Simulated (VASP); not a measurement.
# CsPbBr3: phonons from a supercell, part 5 of 6

Aim: the phonon dispersion and thermal properties of CsPbBr3. The start is a cell from a database of measured crystal structures.

VASP 6.6.1; LDA; plane waves and PAW (Pb, Cs_sv, Br).

So far, highest frequency (cm⁻¹): step 6 (force constants in the supercell) 184. The relaxed cell has a = 5.761 Å (conventional setting).

**7. Modes at the zone centre**

System of this step: CsPbBr3. Symmetry: Pm-3m, No. 221, cubic system. Conventional cell: a = 5.761 Å, b = 5.761 Å, c = 5.761 Å, α = 90.00°, β = 90.00°, γ = 90.00°. Nearest to Pb lie 6 Br at 2.88 Å. Nearest to Cs lie 12 Br at 4.07 Å. Nearest to Br lie 2 Pb at 2.88 Å and 4 Cs at 4.07 Å. Farther neighbours and most contacts between anions are not listed.

The input, INCAR:

```
SYSTEM = CsPbBr3
PREC = Accurate
ENCUT = 350
EDIFF = 1E-07
NELM = 120
ISMEAR = 0
SIGMA = 0.05
LREAL = Auto
ALGO = Fast
GGA = CA
NBANDS = 23
LWAVE = .FALSE.
LCHARG = .FALSE.
LASPH = .TRUE.
IBRION = 6
NSW = 1
NFREE = 2
POTIM = 0.015
ISIF = 0
ADDGRID = .TRUE.
```

The input, POSCAR:

```
CsPbBr3
1.0
    5.7606413540      0.0000000000      0.0000000000
    0.0000000000      5.7606413540      0.0000000000
    0.0000000000      0.0000000000      5.7606413540
Pb Cs Br
1 1 3
Direct
    0.5000000000      0.5000000000      0.5000000000
    0.0000000000      0.0000000000      0.0000000000
    0.5000000000      0.5000000000      0.0000000000
    0.5000000000      0.0000000000      0.5000000000
    0.0000000000      0.5000000000      0.5000000000
```

The input, KPOINTS:

```
Automatic mesh
0
Gamma
4 4 4
0 0 0
```

Potentials, in the order of the species: Pb, Cs_sv and Br (LDA family, release 64).

The run is started by

```bash
$ mpirun -np 4 vasp_std
```

Log:

```text
[banner, memory and clock lines left out]
running    4 mpi-ranks, on    1 nodes
 distrk:  each k-point on    4 cores,    1 groups
 distr:  one band on    1 cores,    4 groups

 POSCAR found type information on POSCAR PbCsBr
 POSCAR found :  3 types and       5 ions
|                                                                             |
|               ----> ADVICE to this user running VASP <----                  |
|                                                                             |
|     You have a (more or less) 'small supercell' and for smaller cells       |
|     it is recommended to use the reciprocal-space projection scheme!        |
|     The real-space optimization is not efficient for small cells and it     |
|     is also less accurate ...                                               |
|     Therefore, set LREAL=.FALSE. in the INCAR file.                         |
|                                                                             |

 LDA part: xc-table for (Slater(with rela. corr.)+CA(PZ))
 , standard interpolation
|                                                                             |
|           W    W    AA    RRRRR   N    N  II  N    N   GGGG   !!!           |
|           W    W   A  A   R    R  NN   N  II  NN   N  G    G  !!!           |
|           W    W  A    A  R    R  N N  N  II  N N  N  G       !!!           |
|           W WW W  AAAAAA  RRRRR   N  N N  II  N  N N  G  GGG   !            |
|           WW  WW  A    A  R   R   N   NN  II  N   NN  G    G                |
|           W    W  A    A  R    R  N    N  II  N    N   GGGG   !!!           |
|                                                                             |
|     The number of bands has been changed from the values supplied in        |
|     The orbitals not found in the WAVECAR file will be initialized with     |
|     random numbers, which is usually adequate. For correlated               |
|     calculations, however, you should redo the groundstate calculation.     |
|     I found NBANDS = 23. Now, NBANDS = 24.                                  |
|                                                                             |

 POSCAR, INCAR and KPOINTS ok, starting setup
 FFT: planning ... GRIDC
 FFT: planning ... GRID_SOFT
 FFT: planning ... GRID
 WAVECAR not read
 entering main loop
       N       E                     dE             d eps       ncg     rms          rms(c)
DAV:   1     0.179895233302E+03    0.17990E+03   -0.10788E+04   480   0.864E+02
DAV:   2    -0.129039976220E+01   -0.18119E+03   -0.17576E+03   672   0.171E+02
DAV:   3    -0.181603650933E+02   -0.16870E+02   -0.16826E+02   600   0.601E+01
DAV:   4    -0.183753758203E+02   -0.21501E+00   -0.21491E+00   592   0.814E+00
DAV:   5    -0.183783200255E+02   -0.29442E-02   -0.29439E-02   600   0.928E-01    0.127E+01
RMM:   6    -0.179363962432E+02    0.44192E+00   -0.62185E-01   480   0.254E+00    0.760E+00
RMM:   7    -0.178981938950E+02    0.38202E-01   -0.69967E-01   481   0.253E+00    0.201E+00
RMM:   8    -0.178796012697E+02    0.18593E-01   -0.13035E-01   480   0.135E+00    0.401E-01
RMM:   9    -0.178785226366E+02    0.10786E-02   -0.94957E-03   480   0.451E-01    0.363E-01
RMM:  10    -0.178786695133E+02   -0.14688E-03   -0.17242E-03   482   0.153E-01    0.168E-01
RMM:  11    -0.178784499175E+02    0.21960E-03   -0.10068E-03   480   0.125E-01    0.410E-02
RMM:  12    -0.178784560993E+02   -0.61818E-05   -0.74805E-05   480   0.435E-02    0.218E-02
RMM:  13    -0.178784492432E+02    0.68561E-05   -0.17999E-05   476   0.163E-02    0.118E-02
RMM:  14    -0.178784486647E+02    0.57852E-06   -0.44573E-06   489   0.784E-03    0.113E-02
RMM:  15    -0.178784486652E+02   -0.43747E-09   -0.81452E-07   418   0.349E-03
   1 F= -.17878449E+02 E0= -.17878449E+02  d E =-.990177E-17
 Found     4 degrees of freedom:
 Finite differences POTIM= 0.01500 DOF=   4
 bond charge predicted
       N       E                     dE             d eps       ncg     rms          rms(c)
DAV:   1    -0.178780705906E+02    0.37807E-03   -0.29995E-02  1000   0.651E-01    0.154E-01
RMM:   2    -0.178781629438E+02   -0.92353E-04   -0.11125E-03   845   0.110E-01    0.837E-02
RMM:   3    -0.178781704962E+02   -0.75524E-05   -0.10180E-04   841   0.367E-02    0.293E-02
RMM:   4    -0.178781713826E+02   -0.88641E-06   -0.13135E-05   801   0.140E-02    0.488E-03
RMM:   5    -0.178781713873E+02   -0.47135E-08   -0.24491E-06   736   0.606E-03    0.227E-03
RMM:   6    -0.178781714134E+02   -0.26101E-07   -0.50776E-07   606   0.283E-03
   2 F= -.17878171E+02 E0= -.17878171E+02  d E =-.113902E-16
[...]
3 F= -.17878171E+02 E0= -.17878171E+02  d E =-.113690E-16
[...]
4 F= -.17878452E+02 E0= -.17878452E+02  d E =-.103608E-16
[...]
5 F= -.17878452E+02 E0= -.17878452E+02  d E =-.107652E-16
[...]
6 F= -.17878464E+02 E0= -.17878464E+02  d E =-.993591E-17
[...]
7 F= -.17878464E+02 E0= -.17878464E+02  d E =-.985739E-17
[...]
8 F= -.17878073E+02 E0= -.17878073E+02  d E =-.987517E-17
 Finite differences progress:
  Degree of freedom:   4/  4
  Displacement:        1/  2
  Total:               7/  8
 bond charge predicted
       N       E                     dE             d eps       ncg     rms          rms(c)
DAV:   1    -0.178758428550E+02    0.22298E-02   -0.95403E-01   872   0.352E+00    0.534E-01
RMM:   2    -0.178779774516E+02   -0.21346E-02   -0.23467E-02   864   0.649E-01    0.162E-01
RMM:   3    -0.178780644073E+02   -0.86956E-04   -0.22608E-03   859   0.229E-01    0.969E-02
RMM:   4    -0.178780655349E+02   -0.11277E-05   -0.42470E-04   847   0.908E-02    0.316E-02
RMM:   5    -0.178780712328E+02   -0.56979E-05   -0.67809E-05   800   0.359E-02    0.179E-02
RMM:   6    -0.178780724606E+02   -0.12278E-05   -0.14019E-05   792   0.154E-02    0.307E-03
RMM:   7    -0.178780726368E+02   -0.17628E-06   -0.24320E-06   697   0.674E-03    0.218E-03
RMM:   8    -0.178780726919E+02   -0.55055E-07   -0.56470E-07   562   0.317E-03
   9 F= -.17878073E+02 E0= -.17878073E+02  d E =-.987892E-17
 Finite differences progress:
  Degree of freedom:   4/  4
  Displacement:        2/  2
  Total:               8/  8
```

It took 80 s on 4 MPI ranks of AMD EPYC 7R43, shared host; peak memory 0.84 GiB; 5.2 min of CPU time.

From OUTCAR (step 7):

```text
   k-points           NKPTS =     10   k-points in BZ     NKDIM =     10   number of bands    NBANDS=     24

   NELECT =      34.0000    total number of electrons

 E-fermi :   1.7764

 k-point     1 :       0.0000    0.0000    0.0000
  band No.  band energies     occupation
    ...
     13      -1.0811      2.00000
     14      -1.0809      2.00000
     15      -0.9300      2.00000
     16      -0.9300      2.00000
     17      -0.9299      2.00000
     18       3.8572      0.00000
     19       4.9307      0.00000
     20       4.9308      0.00000
     21       5.7620      0.00000
     22       5.7621      0.00000
    ...

 POSITION                                       TOTAL-FORCE (eV/Angst)
 -----------------------------------------------------------------------------------
      2.88032      2.88032      2.88032        -0.000000      0.000000     -0.045299
      0.00000      0.00000      0.00000         0.000000      0.000000     -0.001696
      2.88032      2.88032     -0.01500        -0.000000      0.000000      0.050633
      2.88032      0.00000      2.88032        -0.000000      0.000000     -0.001819
      0.00000      2.88032      2.88032         0.000000      0.000000     -0.001819
 -----------------------------------------------------------------------------------
    total drift:                               -0.000002     -0.000000      0.000839

  FREE ENERGIE OF THE ION-ELECTRON SYSTEM (eV)
  ---------------------------------------------------
  free  energy   TOTEN  =       -17.8780726919 eV

  energy  without entropy=      -17.8780726919  energy(sigma->0) =      -17.87807269

   1 f  =    3.669439 THz    23.055767 2PiTHz  122.399319 cm-1    15.175575 meV
             X         Y         Z           dx          dy          dz
      2.880321  2.880321  2.880321     0.143371    0.456279    0.000000
      0.000000  0.000000  0.000000     0.003644    0.011598   -0.000000
      2.880321  2.880321  0.000000     0.010032    0.031926    0.000000
      2.880321  0.000000  2.880321     0.010032   -0.836526    0.000000
      0.000000  2.880321  2.880321    -0.262852    0.031926   -0.000000

   2 f  =    3.669439 THz    23.055767 2PiTHz  122.399319 cm-1    15.175575 meV
             X         Y         Z           dx          dy          dz
      2.880321  2.880321  2.880321     0.000000   -0.000000    0.478274
      0.000000  0.000000  0.000000     0.000000   -0.000000    0.012157
      2.880321  2.880321  0.000000     0.000000   -0.000000   -0.876850
      2.880321  0.000000  2.880321     0.000000    0.000000    0.033465
      0.000000  2.880321  2.880321    -0.000000   -0.000000    0.033465

   3 f  =    3.669439 THz    23.055767 2PiTHz  122.399319 cm-1    15.175575 meV
             X         Y         Z           dx          dy          dz
      2.880321  2.880321  2.880321    -0.456279    0.143371    0.000000
      0.000000  0.000000  0.000000    -0.011598    0.003644   -0.000000
      2.880321  2.880321  0.000000    -0.031926    0.010032   -0.000000
      2.880321  0.000000  2.880321    -0.031926   -0.262852    0.000000
      0.000000  2.880321  2.880321     0.836526    0.010032    0.000000

   4 f  =    0.522419 THz     3.282455 2PiTHz   17.426022 cm-1     2.160550 meV
             X         Y         Z           dx          dy          dz
      2.880321  2.880321  2.880321    -0.015187   -0.018501    0.418398
      0.000000  0.000000  0.000000     0.027706    0.033752   -0.763307
      2.880321  2.880321  0.000000     0.011525    0.014040    0.193394
      2.880321  0.000000  2.880321     0.011525   -0.008551   -0.317523
      0.000000  2.880321  2.880321    -0.007020    0.014040   -0.317523

   5 f  =    0.522419 THz     3.282455 2PiTHz   17.426022 cm-1     2.160550 meV
             X         Y         Z           dx          dy          dz
      2.880321  2.880321  2.880321    -0.397363    0.132890   -0.008547
      0.000000  0.000000  0.000000     0.724931   -0.242439    0.015593
[...]
2.880321  0.000000  2.880321     0.100399   -0.183514    0.016967
      0.000000  2.880321  2.880321    -0.061150    0.301302    0.016967

   7 f/i=    0.102269 THz     0.642576 2PiTHz    3.411330 cm-1     0.422951 meV
             X         Y         Z           dx          dy          dz
      2.880321  2.880321  2.880321    -0.579970    0.419231    0.009170
      0.000000  0.000000  0.000000    -0.154952    0.112007    0.002450
      2.880321  2.880321  0.000000    -0.299824    0.216728    0.005397
      2.880321  0.000000  2.880321    -0.299824    0.246763    0.004741
      0.000000  2.880321  2.880321    -0.341376    0.216728    0.004741

   8 f/i=    0.102269 THz     0.642576 2PiTHz    3.411330 cm-1     0.422951 meV
             X         Y         Z           dx          dy          dz
      2.880321  2.880321  2.880321    -0.416145   -0.573500   -0.100624
      0.000000  0.000000  0.000000    -0.111183   -0.153223   -0.026884
      2.880321  2.880321  0.000000    -0.215132   -0.296479   -0.059228
      2.880321  0.000000  2.880321    -0.215132   -0.337567   -0.052019
      0.000000  2.880321  2.880321    -0.244947   -0.296479   -0.052019

   9 f/i=    0.102269 THz     0.642576 2PiTHz    3.411330 cm-1     0.422951 meV
             X         Y         Z           dx          dy          dz
      2.880321  2.880321  2.880321     0.051595    0.086874   -0.708516
      0.000000  0.000000  0.000000     0.013785    0.023210   -0.189296
      2.880321  2.880321  0.000000     0.026673    0.044911   -0.417039
      2.880321  0.000000  2.880321     0.026673    0.051135   -0.366278
      0.000000  2.880321  2.880321     0.030369    0.044911   -0.366278

  10 f/i=    0.630882 THz     3.963946 2PiTHz   21.043947 cm-1     2.609116 meV
             X         Y         Z           dx          dy          dz
      2.880321  2.880321  2.880321     0.000000   -0.000000   -0.000000
      0.000000  0.000000  0.000000     0.000000   -0.000000    0.000000
      2.880321  2.880321  0.000000     0.700201   -0.098384   -0.000000
      2.880321  0.000000  2.880321    -0.700201   -0.000000   -0.006238
      0.000000  2.880321  2.880321     0.000000    0.098384    0.006238

  11 f/i=    0.630882 THz     3.963946 2PiTHz   21.043947 cm-1     2.609116 meV
             X         Y         Z           dx          dy          dz
      2.880321  2.880321  2.880321     0.000000   -0.000000   -0.000000
      0.000000  0.000000  0.000000    -0.000000   -0.000000    0.000000
      2.880321  2.880321  0.000000    -0.096916   -0.678795   -0.000000
      2.880321  0.000000  2.880321     0.096916   -0.000000   -0.172755
      0.000000  2.880321  2.880321     0.000000    0.678795    0.172755

  12 f/i=    0.630882 THz     3.963946 2PiTHz   21.043947 cm-1     2.609116 meV
             X         Y         Z           dx          dy          dz
      2.880321  2.880321  2.880321     0.000000   -0.000000    0.000000
      0.000000  0.000000  0.000000    -0.000000    0.000000    0.000000
      2.880321  2.880321  0.000000    -0.018048   -0.171922    0.000000
      2.880321  0.000000  2.880321     0.018048   -0.000000    0.685651
      0.000000  2.880321  2.880321     0.000000    0.171922   -0.685651

  13 f/i=    0.842260 THz     5.292077 2PiTHz   28.094778 cm-1     3.483307 meV
             X         Y         Z           dx          dy          dz
      2.880321  2.880321  2.880321     0.026027    0.018996    0.287023
      0.000000  0.000000  0.000000     0.055457    0.040476    0.611581
      2.880321  2.880321  0.000000    -0.046023   -0.033590    0.126294
      2.880321  0.000000  2.880321    -0.046023    0.008358   -0.507538
      0.000000  2.880321  2.880321     0.011452   -0.033590   -0.507538

  14 f/i=    0.842260 THz     5.292077 2PiTHz   28.094778 cm-1     3.483307 meV
             X         Y         Z           dx          dy          dz
      2.880321  2.880321  2.880321     0.287636   -0.004702   -0.025771
      0.000000  0.000000  0.000000     0.612886   -0.010020   -0.054912
      2.880321  2.880321  0.000000    -0.508621    0.008315   -0.011340
      2.880321  0.000000  2.880321    -0.508621   -0.002069    0.045571
      0.000000  2.880321  2.880321     0.126564    0.008315    0.045571

  15 f/i=    0.842260 THz     5.292077 2PiTHz   28.094778 cm-1     3.483307 meV
             X         Y         Z           dx          dy          dz
      2.880321  2.880321  2.880321     0.002978    0.288163   -0.019341
      0.000000  0.000000  0.000000     0.006346    0.614009   -0.041212
      2.880321  2.880321  0.000000    -0.005266   -0.509553   -0.008510
      2.880321  0.000000  2.880321    -0.005266    0.126795    0.034201
      0.000000  2.880321  2.880321     0.001310   -0.509553    0.034201

[... 9 parts as in an earlier step ...]

[... 8 further parts left out ...]
```

CONTCAR:

```
CsPbBr3
   1.00000000000000
     5.7606413539999997    0.0000000000000000    0.0000000000000000
     0.0000000000000000    5.7606413539999997    0.0000000000000000
     0.0000000000000000    0.0000000000000000    5.7606413539999997
  Pb              Cs              Br
     1     1     3
Direct
     0.5000000000000000    0.5000000000000000    0.5000000000000000
     0.0000000000000000    0.0000000000000000    0.0000000000000000
     0.4999999999999999    0.4999999999999999   -0.0026038767349376
     0.5000000000000000    0.0000000000000000    0.5000000000000000
     0.0000000000000000    0.5000000000000000    0.5000000000000000
```

This step gave:

- electrons: 34

Transverse limit, no LO-TO splitting. The modes at Γ (shares of kinetic energy by element, %) (negative means imaginary):

```
mode  frequency (cm⁻¹)  symmetry  Pb %  Cs %  Br %
   1             -28.1       T1u     8    38    54
   2             -28.1       T1u     8    38    54
   3             -28.1       T1u     8    38    54
   4             -21.0       T2u     0     0   100
   5             -21.0       T2u     0     0   100
   6             -21.0       T2u     0     0   100
   7              -3.4  acoustic    51     4    45
   8              -3.4  acoustic    51     4    45
   9              -3.4  acoustic    51     4    45
  10              17.4       T1u    18    58    24
  11              17.4       T1u    18    58    24
  12              17.4       T1u    18    58    24
  13             122.4       T1u    23     0    77
  14             122.4       T1u    23     0    77
  15             122.4       T1u    23     0    77
```

Displacements in mode 3 (-28.1 cm⁻¹), the largest set to 1:
```
Pb1  0.03  0.02  0.35
Cs2  0.08  0.06  0.93
Br3 -0.09 -0.07  0.25
Br4 -0.09  0.02 -1.00
Br5  0.02 -0.07 -1.00
```

Displacements in mode 11 (17.4 cm⁻¹), the largest set to 1:
```
Pb1 -0.44  0.15 -0.01
Cs2  1.00 -0.33  0.02
Br3  0.54 -0.18 -0.01
Br4  0.54  0.11  0.01
Br5 -0.33 -0.18  0.01
```

The highest mode in this list at Γ, 122.4 cm⁻¹, is mostly motion of Br (77 % of the kinetic energy). 6 modes are imaginary, down to 28.1i cm⁻¹: the energy falls along them.

(Continued in part 6 of 6.)

[Lines on the potential files, build, host, timing and source positions are cut from VASP's logs without a mark.]

[Logs are printed without paths, hosts, clocks, repeated set-up lines and the standing remarks that a program may print on its own settings, such as how far it seeks lower states.]

[Hosts, paths, dates, database ids (printed as entryN), source tags and the programs' standing remarks are cut or masked in the printed files.]

[Runs that stopped without an error message from VASP are left out.]
